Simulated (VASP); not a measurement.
# LaSb in VASP: a series of runs

The runs below take LaSb through electric field gradients, with PBEsol.

Everything below comes from runs of VASP 6.6.1. Logs are shortened: lines on timing, memory, paths and dates and some standing lists are left out, and cuts for length are marked.

## Step 1: The cell of the first run

It takes space group I4/mmm (No. 139, tetragonal). The conventional cell has a = 4.589 Å, b = 4.589 Å, c = 6.360 Å, α = 90.00°, β = 90.00°, γ = 90.00°. La (site symmetry 4/mmm) has 6 Sb at 3.18 to 3.25 Å within 4.2 Å. Within 4.2 Å of Sb (site symmetry 4/mmm) lie 6 La at 3.18 to 3.25 Å.

## Step 2: Electric field gradients, PBEsol (zz strain of -2 %)

Contents of INCAR:

```
PREC     = Accurate       # precision mode
ENCUT    = 520            # plane-wave cutoff, eV
EDIFF    = 1E-8           # SCF threshold, eV
ISMEAR   = -1             # smearing method
SIGMA    = 0.05           # smearing width, eV
LREAL    = False          # projectors in reciprocal space
LASPH    = True           # aspherical terms in the spheres
NELM     = 100            # most SCF steps
ALGO     = Normal         # electronic algorithm
ISIF     = 2              # what is computed and relaxed
LWAVE    = False          # write WAVECAR
LCHARG   = False          # write CHGCAR
GGA      = PS             # functional
LEFG     = True         
NBANDS   = 15             # bands
```

Contents of KPOINTS:

```
regular mesh
0
Gamma
  10 10 10
```

Contents of POSCAR:

```
LaSb
1.0
    0.0000000000      3.2450000000      3.1801000000
    3.2450000000      0.0000000000      3.1801000000
    3.2450000000      3.2450000000      0.0000000000
La Sb
1 1
Direct
    0.0000000000      0.0000000000      0.0000000000
    0.5000000000      0.5000000000      0.5000000000
```

Potentials or basis: VASP PAW PBE potentials, release 64 (La, Sb).

The run is started by

```console
> cat potpaw_PBE.64/La/POTCAR potpaw_PBE.64/Sb/POTCAR > POTCAR
> mpirun -np 1 vasp_std > vasp.out
```

OUTCAR:

```text
PREC = Accurate
   ENCUT = 520
   EDIFF = 1E-8
   ISMEAR = -1
   LREAL = False
   LASPH = True
   NELM = 100
   ISIF = 2
   GGA = PS

 ion  position               nearest neighbor table
   1  0.000  0.000  0.000-   2 3.18   2 3.18   2 3.25   2 3.25   2 3.25   2 3.25
   2  0.500  0.500  0.500-   1 3.18   1 3.18   1 3.25   1 3.25   1 3.25   1 3.25

  LATTYP: Found a body centered tetragonal cell.
 ALAT       =     4.5891230099
 C/A-ratio  =     1.3859292911

  Lattice vectors:

 A1 = (   0.0000000000,  -3.2450000000,  -3.1801000000)
 A2 = (   0.0000000000,   3.2450000000,  -3.1801000000)
 A3 = (   3.2450000000,   0.0000000000,   3.1801000000)

Analysis of symmetry for initial positions (statically):
=====================================================================
 Subroutine PRICEL returns:
 Original cell was already a primitive cell.

 Routine SETGRP: Setting up the symmetry group for a
 body centered tetragonal supercell.

 Subroutine GETGRP returns: Found 16 space group operations
 (whereof 16 operations were pure point group operations)
 out of a pool of 16 trial point group operations.

The static configuration has the point symmetry D_4h.

Analysis of symmetry for dynamics (positions and initial velocities):
=====================================================================
 Subroutine PRICEL returns:
 Original cell was already a primitive cell.

 Routine SETGRP: Setting up the symmetry group for a
 body centered tetragonal supercell.

 Subroutine GETGRP returns: Found 16 space group operations
 (whereof 16 operations were pure point group operations)
 out of a pool of 16 trial point group operations.

The dynamic configuration has the point symmetry D_4h.

 Subroutine INISYM returns: Found 16 space group operations
 (whereof 16 operations are pure point group operations),
 and found     1 'primitive' translations

----------------------------------------------------------------------------------------

                                     Primitive cell

  volume of cell :      66.9731

  direct lattice vectors                    reciprocal lattice vectors
     0.000000000  3.245000000  3.180100000    -0.154083205  0.154083205  0.157227760
     3.245000000  0.000000000  3.180100000     0.154083205 -0.154083205  0.157227760
     3.245000000  3.245000000  0.000000000     0.154083205  0.154083205 -0.157227760

  length of vectors
     4.543463548  4.543463548  4.589123010     0.268707716  0.268707716  0.268707716

  position of ions in fractional coordinates (direct lattice)
     0.000000000  0.000000000  0.000000000
     0.500000000  0.500000000  0.500000000

  ion indices of the primitive-cell ions
   primitive index   ion index
                 1           1
                 2           2

----------------------------------------------------------------------------------------

 KPOINTS: regular mesh

Automatic generation of k-mesh.
 Grid dimensions read from file:
 generate k-points for:   10   10   10

 Generating k-lattice:

  Cartesian coordinates                     Fractional coordinates (reciprocal lattice)
    -0.015408320  0.015408320  0.015722776     0.100000000  0.000000000  0.000000000
     0.015408320 -0.015408320  0.015722776     0.000000000  0.100000000  0.000000000
     0.015408320  0.015408320 -0.015722776    -0.000000000 -0.000000000  0.100000000

  Length of vectors
     0.026870772  0.026870772  0.026870772

  Shift w.r.t. Gamma in fractional coordinates (k-lattice)
     0.000000000  0.000000000  0.000000000

 Subroutine IBZKPT returns following result:
 ===========================================

 Found    102 irreducible k-points:

 Following reciprocal coordinates:
            Coordinates               Weight
  0.000000  0.000000  0.000000      1.000000
  0.100000 -0.000000  0.000000      8.000000
  0.200000 -0.000000  0.000000      8.000000
  0.300000  0.000000  0.000000      8.000000
  0.400000 -0.000000  0.000000      8.000000
  0.500000 -0.000000  0.000000      4.000000
[... 16 lines left out ...]
  0.300000  0.300000  0.000000      2.000000
  0.400000  0.300000  0.000000      8.000000
 [... further k-points ...]
   k-points           NKPTS =    102   k-points in BZ     NKDIM =    102   number of bands    NBANDS=     15
   number of dos      NEDOS =    301   number of ions     NIONS =      2
   total plane-waves  NPLWV =  46656
   dimension x,y,z NGX =    36 NGY =   36 NGZ =   36
   dimension x,y,z NGXF=    72 NGYF=   72 NGZF=   72
   ions per type =               1   1
   NGX,Y,Z   is equivalent  to a cutoff of  13.17, 13.17, 13.04 a.u.
   NGXF,Y,Z  is equivalent  to a cutoff of  26.34, 26.34, 26.08 a.u.
 SYSTEM =  unknown system
   PREC   = accura    normal or accurate (medium, high low for compatibility)
   ISTART =      0    job   : 0-new  1-cont  2-samecut
   ICHARG =      2    charge: 1-file 2-atom 10-const
   ISPIN  =      1    spin polarized calculation?
   LNONCOLLINEAR =      F non collinear calculations
   LSORBIT =      F    spin-orbit coupling
   LASPH  =      T    aspherical Exc in radial PAW
   ENCUT  =  520.0 eV  38.22 Ry    6.18 a.u.   8.45  8.45  8.53*2*pi/ulx,y,z
   NELM   =    100;   NELMIN=  2; NELMDL= -5     # of ELM steps
   EDIFF  = 0.1E-07   stopping-criterion for ELM
   LREAL  =      F    real-space projection
   EDIFFG = 0.1E-06   stopping-criterion for IOM
   NSW    =      0    number of steps for IOM
   IBRION =     -1    ionic relax: 0-MD 1-quasi-New 2-CG
   NFREE  =      0    steps in history (QN), initial steepest desc. (CG)
   ISIF   =      2    stress and relaxation
   ISYM   =      2    0-nonsym 1-usesym 2-fastsym
   POTIM  = 0.5000    time-step for ionic-motion
   TEBEG  =    0.0;   TEEND  =   0.0 temperature during run
   PSTRESS=    0.0 pullay stress
   NELECT =      16.0000    total number of electrons
   NUPDOWN=      -1.0000    fix difference up-down
   EMIN   =  10.00;   EMAX   =-10.00  energy-range for DOS
   EFERMI =   0.00;   METHOD = LEGACY
   ISMEAR =    -1;   SIGMA  =   0.05  broadening in eV -4-tet -1-fermi 0-gaus
   EFERMI_NEDOS =   21; number of points for ismear=-14 and -15
   IALGO  =     38    algorithm
   IMIX   =      4    mixing-type and parameters
     AMIX     =   0.40;   BMIX     =  1.00
     AMIX_MAG =   1.60;   BMIX_MAG =  1.00
  volume/ion in A,a.u.               =      33.49       225.98
  Fermi-wavevector in a.u.,A,eV,Ry     =   1.015815  1.919613 14.039591  1.031881
  Thomas-Fermi vector in A             =   2.149123
   LORBIT       =      0    0 simple, 1 ext, 2 COOP (PROOUT), +10 PAW based schemes
   GGA     = PS    functional components
   LHFCALC =     F    Hartree Fock is set to
   AEXX    =    0.0000 exact exchange contribution
   IVDW    =     0    specifies the selected vdW correction
   LEPSILON=     F    determine dielectric tensor
   LRPA    =     F    only Hartree local field effects (RPA)
 non-spin polarized calculation
  energy-cutoff  :      520.00
  volume of cell :       66.97
 maximum number of plane-waves:      1834
 NGX is ok and might be reduce to    36
   NGX = 17   NGY = 17   NGZ = 17

 number of electron      15.9999999 magnetization

 Free energy of the ion-electron system (eV)
  ---------------------------------------------------
  ext. energy  EPLUGINS =         0.00000000
  ---------------------------------------------------
  free energy    TOTEN  =       -12.40514016 eV

  energy without entropy =      -12.40308267  energy(sigma->0) =      -12.40411142

 E-fermi :   6.7630     XC(G=0):  -9.6170

 val. band max:        6.7221676058   @ k =   0.1000   0.1000   0.0000
 cond. band min:       6.7702085114   @ k =   0.1000   0.0000   0.1000
 fundamental gap:      0.0480409055
 Fermi energy:         6.7630401123

 k-point     1 :       0.0000    0.0000    0.0000
  band No.  band energies     occupation
      1     -25.6613      2.00000
      2      -9.2931      2.00000
      3      -9.2826      2.00000
      4      -9.2826      2.00000
      5      -2.2419      2.00000
      6       6.9851      0.02327
      7       6.9851      0.02327
      8       7.0484      0.00663
      9       7.9576      0.00000
     10       7.9576      0.00000
     11       8.0982      0.00000
     12       8.7009      0.00000
     13       8.7913      0.00000
     14       8.8420      0.00000
     15       9.2682      0.00000
[... 397 lines left out ...]
 k-point    24 :       0.4000    0.3000    0.0000
  band No.  band energies     occupation
      1     -25.6376      2.00000
      2      -9.5367      2.00000
      3      -9.3767      2.00000
      4      -9.3689      2.00000
      5      -1.4846      2.00000
      6       4.6490      2.00000
      7       5.9351      2.00000
      8       6.2093      1.99997
      9       7.0676      0.00451
     10       9.0056      0.00000
     11       9.0444      0.00000
     12       9.0948      0.00000
     13       9.1002      0.00000
     14       9.2164      0.00000
     15       9.3626      0.00000

 [... further k-points ...]
[... 5 lines left out ...]
  --------------------------------------------------------------------------------------
  -------------------------------------------------------------------------------------
  Total       -0.2928299     -0.2928299      0.8510154      0.0000000     -0.0000000     -0.0000000
  in kB       -7.0052852     -7.0052852     20.3585960      0.0000000     -0.0000000     -0.0000000
  external PRESSURE =       2.1160085 kB  Pullay stress =       0.0000000 kB

 VOLUME and BASIS-vectors are now :
 -----------------------------------------------------------------------------
  energy-cutoff  :      520.00
  volume of cell :       66.97
      direct lattice vectors                 reciprocal lattice vectors
     0.000000000  3.245000000  3.180100000    -0.154083205  0.154083205  0.157227760
     3.245000000  0.000000000  3.180100000     0.154083205 -0.154083205  0.157227760
     3.245000000  3.245000000  0.000000000     0.154083205  0.154083205 -0.157227760

 POSITION                                       TOTAL-FORCE (eV/Angst)
 -----------------------------------------------------------------------------------
      0.00000      0.00000      0.00000         0.000000      0.000000      0.000000
      3.24500      3.24500      3.18010         0.000000      0.000000      0.000000
 -----------------------------------------------------------------------------------
    total drift:                                0.000000      0.000000      0.000000

  FREE ENERGIE OF THE ION-ELECTRON SYSTEM (eV)
  ---------------------------------------------------
  free  energy   TOTEN  =       -12.4051401600 eV

  energy  without entropy=      -12.4030826704  energy(sigma->0) =      -12.40411142

 Electric field gradients (V/A^2)
---------------------------------------------------------------------
 ion       V_xx      V_yy      V_zz      V_xy      V_xz      V_yz
---------------------------------------------------------------------
   1      13.040    13.040   -26.081     0.000    -0.000    -0.000
   2      12.300    12.300   -24.599    -0.000    -0.000    -0.000
---------------------------------------------------------------------

 Electric field gradients after diagonalization (V/A^2)
 (convention: |V_zz| > |V_xx| > |V_yy|)
----------------------------------------------------------------------
 ion       V_xx      V_yy      V_zz     asymmetry (V_yy - V_xx)/ V_zz
----------------------------------------------------------------------
   1      13.040    13.040   -26.081       0.000
   2      12.300    12.300   -24.599       0.000
----------------------------------------------------------------------

           NMR quadrupolar parameters

 Cq : quadrupolar parameter    Cq=e*Q*V_zz/h
 eta: asymmetry parameters     (V_yy - V_xx)/ V_zz
 Q  : nuclear electric quadrupole moment in mb (millibarn)
----------------------------------------------------------------------
 ion       Cq(MHz)       eta       Q (mb)
----------------------------------------------------------------------
   1      -0.063       0.000       1.000
   2      -0.059       0.000       1.000
----------------------------------------------------------------------
```

Wall time 4.1 min (1 thread of AMD EPYC 7R13, shared host); peak memory 0.28 GiB.

Results:

```
Free energy            : -12.4051 eV
Pressure               : 0.2 GPa
Band gap on the k mesh : zero (band 8 reaches 7.05 eV, above the bottom of band 9 at 6.46 eV)
```

Electric field gradients, principal values (V/Å²):
```csv
atom,least,middle,greatest (by size)
1 La,13.040,13.040,-26.081
2 Sb,12.300,12.300,-24.599
```

Caveat: the cell differs from its parent crystal (zz strain of -2 %); without QUAD_EFG the Cq values of the log hold for a quadrupole moment of 1 mb, not for the nuclei; the PAW data sets were made with another functional, which shifts forces and pressure a little; spin-orbit coupling is left out, which moves the levels of the heavy elements.

## Step 3: Electric field gradients, PBEsol (volume scaled by 0.98)

Contents of INCAR:

```
ALGO     = Normal         # electronic algorithm
EDIFF    = 1E-8           # SCF threshold, eV
ENCUT    = 520            # plane-wave cutoff, eV
GGA      = PS             # functional
ISIF     = 2              # what is computed and relaxed
ISMEAR   = -1             # smearing method
LASPH    = True           # aspherical terms in the spheres
LCHARG   = False          # write CHGCAR
LEFG     = True         
LREAL    = False          # projectors in reciprocal space
LWAVE    = False          # write WAVECAR
NBANDS   = 15             # bands
NELM     = 80             # most SCF steps
PREC     = Accurate       # precision mode
SIGMA    = 0.05           # smearing width, eV
```

Contents of KPOINTS:

```
k-points
0
Gamma
  10 10 10
```

Contents of POSCAR:

```
LaSb
1.0
    0.0000000000      3.2232208203      3.2232208203
    3.2232208203      0.0000000000      3.2232208203
    3.2232208203      3.2232208203      0.0000000000
La Sb
1 1
Direct
    0.0000000000      0.0000000000      0.0000000000
    0.5000000000      0.5000000000      0.5000000000
```

Potentials or basis: VASP PAW PBE potentials, release 64 (La, Sb).

The run is started by

```console
> cat potpaw_PBE.64/La/POTCAR potpaw_PBE.64/Sb/POTCAR > POTCAR
> mpirun -np 1 vasp_std > vasp.out
```

OUTCAR:

```text
EDIFF = 1E-8
   ENCUT = 520
   GGA = PS
   ISIF = 2
   ISMEAR = -1
   LASPH = True
   LREAL = False
   NELM = 80
   PREC = Accurate

 ion  position               nearest neighbor table
   1  0.000  0.000  0.000-   2 3.22   2 3.22   2 3.22   2 3.22   2 3.22   2 3.22
   2  0.500  0.500  0.500-   1 3.22   1 3.22   1 3.22   1 3.22   1 3.22   1 3.22

  LATTYP: Found a face centered cubic cell.
 ALAT       =     6.4464416406

  Lattice vectors:

 A1 = (   0.0000000000,   3.2232208203,   3.2232208203)
 A2 = (   3.2232208203,   0.0000000000,   3.2232208203)
 A3 = (   3.2232208203,   3.2232208203,   0.0000000000)

Analysis of symmetry for initial positions (statically):
[... 642 lines left out ...]
  free  energy   TOTEN  =       -12.4127417923 eV

  energy  without entropy=      -12.4106731611  energy(sigma->0) =      -12.41170748

 Electric field gradients (V/A^2)
---------------------------------------------------------------------
 ion       V_xx      V_yy      V_zz      V_xy      V_xz      V_yz
---------------------------------------------------------------------
   1      -0.000    -0.000    -0.000    -0.000    -0.000    -0.000
   2       0.000     0.000    -0.000    -0.000    -0.000    -0.000
---------------------------------------------------------------------

 Electric field gradients after diagonalization (V/A^2)
 (convention: |V_zz| > |V_xx| > |V_yy|)
----------------------------------------------------------------------
 ion       V_xx      V_yy      V_zz     asymmetry (V_yy - V_xx)/ V_zz
----------------------------------------------------------------------
   1       0.000     0.000    -0.000       0.000
   2       0.000     0.000    -0.000       0.000
----------------------------------------------------------------------

           NMR quadrupolar parameters

 Cq : quadrupolar parameter    Cq=e*Q*V_zz/h
 eta: asymmetry parameters     (V_yy - V_xx)/ V_zz
 Q  : nuclear electric quadrupole moment in mb (millibarn)
----------------------------------------------------------------------
 ion       Cq(MHz)       eta       Q (mb)
----------------------------------------------------------------------
   1      -0.000       0.000       1.000
   2      -0.000       0.000       1.000
----------------------------------------------------------------------
```

It took 1.9 min on 1 thread of Intel Xeon Platinum 8259CL at 2.50GHz (Skylake/Cascade Lake), shared host; peak memory 0.25 GiB.

Results:

```
Free energy            : -12.4127 eV
Pressure               : 0.1 GPa
Band gap on the k mesh : zero (band 8 reaches 7.01 eV, above the bottom of band 9 at 6.51 eV)
```

Caveat: without QUAD_EFG the Cq values of the log hold for a quadrupole moment of 1 mb, not for the nuclei; the PAW data sets were made with another functional, which shifts forces and pressure a little; spin-orbit coupling is left out, which moves the levels of the heavy elements.

(Continued in part 2 of 2.)
